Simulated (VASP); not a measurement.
A run of VASP 6.6.1 is set up as follows.

File INCAR:

```
PREC     = Accurate       # precision mode
ENCUT    = 520            # plane-wave cutoff, eV
EDIFF    = 1E-7           # SCF threshold, eV
ISMEAR   = -1             # smearing method
SIGMA    = 0.05           # smearing width, eV
LREAL    = False          # projectors in reciprocal space
LASPH    = True           # aspherical terms in the spheres
NELM     = 80             # most SCF steps
ALGO     = Normal         # electronic algorithm
ISIF     = 2              # what is computed and relaxed
LWAVE    = False          # write WAVECAR
LCHARG   = False          # write CHGCAR
LDIPOL   = True         
IDIPOL   = 3            
DIPOL    = 0.5 0.5 0.499
GGA      = PE             # functional
NBANDS   = 60             # bands
```

File KPOINTS:

```
Automatic mesh
0
Gamma
  8 8 1
```

File POSCAR:

```
ScCu2
1.0
    3.2758644930      0.0000000000      0.0000000000
    0.0000000000      3.2758644930      0.0000000000
    0.0000000000      0.0000000000     26.0413438654
Cu Sc
6 3
Direct
    0.5000000000      0.5000000000      0.2880035700
    0.0000000000      0.0000000000      0.3366997663
    0.0000000000      0.0000000000      0.4478614747
    0.5000000000      0.5000000000      0.4965576710
    0.5000000000      0.5000000000      0.6077193795
    0.0000000000      0.0000000000      0.6564155758
    0.5000000000      0.5000000000      0.3922806205
    0.0000000000      0.0000000000      0.5521385253
    0.5000000000      0.5000000000      0.7119964300
```

Potentials or basis: VASP PAW PBE potentials, release 64 (Cu, Sc_sv).

Launch:

```sh
$ cat potpaw_PBE.64/Cu/POTCAR potpaw_PBE.64/Sc_sv/POTCAR > POTCAR
$ mpirun -np 1 vasp_std > vasp.out
```

(1) Estimate the largest force.

(2) What does it give for the band gap on the k mesh?

Answers

(1) 0.601 eV/Å.

(2) none (metal or under the smearing width).

Run time: the PBE single point behind this (9 atoms in its input) took 29 min of wall time on one MPI rank of AMD EPYC 7571. The host was shared, so the time is rough.
